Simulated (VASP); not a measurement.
# ZrHg3 (R-3m) in VASP: electric field gradients with PBEsol

Aim: the electric field gradients of ZrHg3 with PBEsol.

Everything below comes from runs of VASP 6.6.1. Logs are shortened: lines on timing, memory, paths and dates and some standing lists are left out, and cuts for length are marked.

## 1. The cell of the first run

Symmetry: R-3m, No. 166, trigonal system. The conventional cell has a = 6.112 Å, b = 6.112 Å, c = 7.712 Å, α = 90.00°, β = 90.00°, γ = 120.00°. Zr (site symmetry -3m) has 12 Hg at 3.06 to 3.12 Å within 4.0 Å. Hg (site symmetry 2/m) has 4 Zr at 3.06 to 3.12 Å and 8 Hg at 3.06 to 3.12 Å within 4.0 Å.

## 2. Electric field gradients, PBEsol (equal xy, yz and zx shear strains of +2 %)

INCAR reads:

```
PREC = Accurate ; ENCUT = 520
EDIFF = 1E-8 ; ISMEAR = -1
SIGMA = 0.05 ; LREAL = False
LASPH = True ; NELM = 100
ALGO = Normal ; ISIF = 2
LWAVE = False ; LCHARG = False
GGA = PS ; LEFG = True
NBANDS = 32
```

KPOINTS reads:

```
Automatic mesh
0
Gamma
  8 8 8
```

POSCAR reads:

```
ZrHg3
1.0
    4.3652000000      0.0436520000      0.0436520000
    0.0436520000      4.3652000000      0.0436520000
    0.0436520000      0.0436520000      4.3652000000
Zr Hg
1 3
Direct
    0.0000000000      0.0000000000      0.0000000000
    0.0000000000      0.5000000000      0.5000000000
    0.5000000000      0.0000000000      0.5000000000
    0.5000000000      0.5000000000      0.0000000000
```

Potentials or basis: VASP PAW PBE potentials, release 64 (Zr_sv, Hg).

Launch:

```console
> cat potpaw_PBE.64/Zr_sv/POTCAR potpaw_PBE.64/Hg/POTCAR > POTCAR
> mpirun -np 1 vasp_std > vasp.out
```

OUTCAR:

```text
PREC = Accurate
   ENCUT = 520
   EDIFF = 1E-8
   ISMEAR = -1
   LREAL = False
   LASPH = True
   NELM = 100
   ISIF = 2
   GGA = PS

 ion  position               nearest neighbor table
   1  0.000  0.000  0.000-   2 3.06   3 3.06   2 3.06   4 3.06   3 3.06   4 3.06   2 3.12   2 3.12
                             3 3.12   4 3.12   3 3.12   4 3.12
   2  0.000  0.500  0.500-   1 3.06   4 3.06   1 3.06   3 3.06   3 3.06   4 3.06   1 3.12   1 3.12
                             3 3.12   4 3.12   4 3.12   3 3.12
   3  0.500  0.000  0.500-   1 3.06   4 3.06   2 3.06   4 3.06   1 3.06   2 3.06   1 3.12   4 3.12
                             2 3.12   4 3.12   1 3.12   2 3.12
   4  0.500  0.500  0.000-   2 3.06   3 3.06   1 3.06   3 3.06   1 3.06   2 3.06   1 3.12   3 3.12
                             2 3.12   3 3.12   2 3.12   1 3.12

  LATTYP: Found a trigonal (rhomboedric) cell.
 ALAT       =     4.3656364982
 COS(alpha) =     0.0200959808

  Lattice vectors:

 A1 = (   4.3652000000,   0.0436520000,   0.0436520000)
 A2 = (   0.0436520000,   4.3652000000,   0.0436520000)
 A3 = (   0.0436520000,   0.0436520000,   4.3652000000)

Analysis of symmetry for initial positions (statically):
=====================================================================
 Subroutine PRICEL returns:
 Original cell was already a primitive cell.

 Routine SETGRP: Setting up the symmetry group for a
 trigonal (rhombohedral) supercell.

 Subroutine GETGRP returns: Found 12 space group operations
 (whereof 12 operations were pure point group operations)
 out of a pool of 12 trial point group operations.

The static configuration has the point symmetry D_3d.

Analysis of symmetry for dynamics (positions and initial velocities):
=====================================================================
 Subroutine PRICEL returns:
 Original cell was already a primitive cell.

 Routine SETGRP: Setting up the symmetry group for a
 trigonal (rhombohedral) supercell.

 Subroutine GETGRP returns: Found 12 space group operations
 (whereof 12 operations were pure point group operations)
 out of a pool of 12 trial point group operations.

The dynamic configuration has the point symmetry D_3d.

 Subroutine INISYM returns: Found 12 space group operations
 (whereof 12 operations are pure point group operations),
 and found     1 'primitive' translations

----------------------------------------------------------------------------------------

                                     Primitive cell

  volume of cell :      83.1540

  direct lattice vectors                    reciprocal lattice vectors
     4.365200000  0.043652000  0.043652000     0.229129950 -0.002268613 -0.002268613
     0.043652000  4.365200000  0.043652000    -0.002268613  0.229129950 -0.002268613
     0.043652000  0.043652000  4.365200000    -0.002268613 -0.002268613  0.229129950

  length of vectors
     4.365636498  4.365636498  4.365636498     0.229152411  0.229152411  0.229152411

  position of ions in fractional coordinates (direct lattice)
     0.000000000  0.000000000  0.000000000
     1.000000000  0.500000000  0.500000000
     0.500000000  1.000000000  0.500000000
     0.500000000  0.500000000  0.000000000

  ion indices of the primitive-cell ions
   primitive index   ion index
                 1           1
                 2           2
                 3           3
                 4           4

----------------------------------------------------------------------------------------

 KPOINTS: Automatic mesh

Automatic generation of k-mesh.
 Grid dimensions read from file:
 generate k-points for:    8    8    8

 Generating k-lattice:

  Cartesian coordinates                     Fractional coordinates (reciprocal lattice)
     0.028641244 -0.000283577 -0.000283577     0.125000000 -0.000000000  0.000000000
    -0.000283577  0.028641244 -0.000283577    -0.000000000  0.125000000  0.000000000
[... 41 lines left out ...]
   number of dos      NEDOS =    301   number of ions     NIONS =      4
   total plane-waves  NPLWV =  32768
   dimension x,y,z NGX =    32 NGY =   32 NGZ =   32
   dimension x,y,z NGXF=    64 NGYF=   64 NGZF=   64
   ions per type =               1   3
   NGX,Y,Z   is equivalent  to a cutoff of  12.19, 12.19, 12.19 a.u.
   NGXF,Y,Z  is equivalent  to a cutoff of  24.37, 24.37, 24.37 a.u.
 SYSTEM =  unknown system
   PREC   = accura    normal or accurate (medium, high low for compatibility)
   ISTART =      0    job   : 0-new  1-cont  2-samecut
   ICHARG =      2    charge: 1-file 2-atom 10-const
   ISPIN  =      1    spin polarized calculation?
   LNONCOLLINEAR =      F non collinear calculations
   LSORBIT =      F    spin-orbit coupling
   LASPH  =      T    aspherical Exc in radial PAW
   ENCUT  =  520.0 eV  38.22 Ry    6.18 a.u.   8.12  8.12  8.12*2*pi/ulx,y,z
   NELM   =    100;   NELMIN=  2; NELMDL= -5     # of ELM steps
   EDIFF  = 0.1E-07   stopping-criterion for ELM
   LREAL  =      F    real-space projection
   EDIFFG = 0.1E-06   stopping-criterion for IOM
   NSW    =      0    number of steps for IOM
   IBRION =     -1    ionic relax: 0-MD 1-quasi-New 2-CG
   NFREE  =      0    steps in history (QN), initial steepest desc. (CG)
   ISIF   =      2    stress and relaxation
   ISYM   =      2    0-nonsym 1-usesym 2-fastsym
   POTIM  = 0.5000    time-step for ionic-motion
   TEBEG  =    0.0;   TEEND  =   0.0 temperature during run
   PSTRESS=    0.0 pullay stress
   NELECT =      48.0000    total number of electrons
   NUPDOWN=      -1.0000    fix difference up-down
   EMIN   =  10.00;   EMAX   =-10.00  energy-range for DOS
   EFERMI =   0.00;   METHOD = LEGACY
   ISMEAR =    -1;   SIGMA  =   0.05  broadening in eV -4-tet -1-fermi 0-gaus
   EFERMI_NEDOS =   21; number of points for ismear=-14 and -15
   IALGO  =     38    algorithm
   IMIX   =      4    mixing-type and parameters
     AMIX     =   0.40;   BMIX     =  1.00
     AMIX_MAG =   1.60;   BMIX_MAG =  1.00
  volume/ion in A,a.u.               =      20.79       140.29
  Fermi-wavevector in a.u.,A,eV,Ry     =   1.363100  2.575885 25.280174  1.858040
  Thomas-Fermi vector in A             =   2.489532
   LORBIT       =      0    0 simple, 1 ext, 2 COOP (PROOUT), +10 PAW based schemes
   GGA     = PS    functional components
   LHFCALC =     F    Hartree Fock is set to
   AEXX    =    0.0000 exact exchange contribution
   IVDW    =     0    specifies the selected vdW correction
   LEPSILON=     F    determine dielectric tensor
   LRPA    =     F    only Hartree local field effects (RPA)
 non-spin polarized calculation
  energy-cutoff  :      520.00
  volume of cell :       83.15
 maximum number of plane-waves:      2272
   NGX = 17   NGY = 17   NGZ = 17

 number of electron      47.9999986 magnetization

 Free energy of the ion-electron system (eV)
  ---------------------------------------------------
  ext. energy  EPLUGINS =         0.00000000
  ---------------------------------------------------
  free energy    TOTEN  =       -11.54266320 eV

  energy without entropy =      -11.51135107  energy(sigma->0) =      -11.52700713

 E-fermi :   5.3128     XC(G=0): -11.7813

 val. band max:        5.3084457059   @ k =   0.2500   0.2500   0.1250
 cond. band min:       5.3136194927   @ k =  -0.2500   0.1250  -0.0000
 fundamental gap:      0.0051737869
 Fermi energy:         5.3128496339

 k-point     1 :       0.0000    0.0000    0.0000
  band No.  band energies     occupation
      1     -43.8906      2.00000
      2     -21.9381      2.00000
      3     -21.9303      2.00000
      4     -21.9303      2.00000
      5      -4.2533      2.00000
      6      -3.0896      2.00000
[... 829 lines left out ...]
     31      12.0536      0.00000
     32      12.2095      0.00000

 [... further k-points ...]
[... 5 lines left out ...]
  --------------------------------------------------------------------------------------
  -------------------------------------------------------------------------------------
  Total        0.2099597      0.2099597      0.2099597     -0.5142209     -0.5142209     -0.5142209
  in kB        4.0454184      4.0454184      4.0454184     -9.9078008     -9.9078008     -9.9078008
  external PRESSURE =       4.0454184 kB  Pullay stress =       0.0000000 kB

 VOLUME and BASIS-vectors are now :
 -----------------------------------------------------------------------------
  energy-cutoff  :      520.00
  volume of cell :       83.15
      direct lattice vectors                 reciprocal lattice vectors
     4.365200000  0.043652000  0.043652000     0.229129950 -0.002268613 -0.002268613
     0.043652000  4.365200000  0.043652000    -0.002268613  0.229129950 -0.002268613
     0.043652000  0.043652000  4.365200000    -0.002268613 -0.002268613  0.229129950

 POSITION                                       TOTAL-FORCE (eV/Angst)
 -----------------------------------------------------------------------------------
      0.00000      0.00000      0.00000         0.000000     -0.000000      0.000000
      0.04365      2.20443      2.20443         0.000000      0.000000      0.000000
      2.20443      0.04365      2.20443        -0.000000     -0.000000     -0.000000
      2.20443      2.20443      0.04365         0.000000     -0.000000      0.000000
 -----------------------------------------------------------------------------------
    total drift:                                0.000000     -0.000000     -0.000000

  FREE ENERGIE OF THE ION-ELECTRON SYSTEM (eV)
  ---------------------------------------------------
  free  energy   TOTEN  =       -11.5426631995 eV

  energy  without entropy=      -11.5113510675  energy(sigma->0) =      -11.52700713

 Electric field gradients (V/A^2)
---------------------------------------------------------------------
 ion       V_xx      V_yy      V_zz      V_xy      V_xz      V_yz
---------------------------------------------------------------------
   1      -0.000    -0.000    -0.000     7.859     7.859     7.859
   2     215.196  -107.598  -107.598     8.684     8.684    16.183
   3    -107.598   215.196  -107.598     8.684    16.183     8.684
   4    -107.598  -107.598   215.196    16.183     8.684     8.684
---------------------------------------------------------------------

 Electric field gradients after diagonalization (V/A^2)
 (convention: |V_zz| > |V_xx| > |V_yy|)
----------------------------------------------------------------------
 ion       V_xx      V_yy      V_zz     asymmetry (V_yy - V_xx)/ V_zz
----------------------------------------------------------------------
   1      -7.859    -7.859    15.718       0.000
   2    -123.781   -91.906   215.687       0.148
   3    -123.781   -91.906   215.687       0.148
   4    -123.781   -91.906   215.687       0.148
----------------------------------------------------------------------

           NMR quadrupolar parameters

 Cq : quadrupolar parameter    Cq=e*Q*V_zz/h
 eta: asymmetry parameters     (V_yy - V_xx)/ V_zz
 Q  : nuclear electric quadrupole moment in mb (millibarn)
----------------------------------------------------------------------
 ion       Cq(MHz)       eta       Q (mb)
----------------------------------------------------------------------
   1       0.038       0.000       1.000
   2       0.522       0.148       1.000
   3       0.522       0.148       1.000
   4       0.522       0.148       1.000
----------------------------------------------------------------------
```

Wall time 1.7 min (1 thread of Intel Xeon Platinum 8488C (Sapphire Rapids), shared host); peak memory 0.28 GiB.

What came out:

```yaml
Free_energy: -11.5427 eV
Pressure: 0.4 GPa
Band_gap_on_the_k_mesh: zero (bands 24 and 25 overlap by 1.99 eV)
Largest_electric_field_gradient_by_atom: Zr +15.7; Hg +215.7 V/Å²
```

Stress tensor (GPa, compression positive):
```
 0.40 -0.99 -0.99
-0.99  0.40 -0.99
-0.99 -0.99  0.40
```

Levels at points of the mesh, in eV from the Fermi level:
```
           k point  band 20  band 21  band 22  band 23  band 24  band 25  band 26  band 27  band 28  band 29
(0.00, 0.00, 0.00)    -5.69    -0.90    -0.90    -0.01     0.10     0.10     2.18     2.18     2.19     4.25
(0.50, 0.00, 0.00)    -6.25    -5.70    -0.56    -0.47    -0.15     0.61     1.47     2.05     4.35     4.36
(0.50, 0.50, 0.00)    -5.96    -3.72    -3.45    -2.98     0.13     0.22     1.69     2.53     2.91     5.32
(0.50, 0.50, 0.50)    -2.89    -2.55    -2.55    -2.23    -1.41    -1.18    -1.18     2.26     2.26     3.99
```

Electric field gradients, principal values (V/Å²):
```tsv
atom	least	middle	greatest (by size)
1 Zr	-7.859	-7.859	15.718
2 Hg	-91.906	-123.781	215.687
3 Hg	-91.906	-123.781	215.687
4 Hg	-91.906	-123.781	215.687
```

Caveat: the cell differs from its parent crystal (equal xy, yz and zx shear strains of +2 %); without QUAD_EFG the Cq values of the log hold for a quadrupole moment of 1 mb, not for the nuclei; the PAW data sets were made with another functional, which shifts forces and pressure a little; spin-orbit coupling is left out, which moves the levels of the heavy elements.
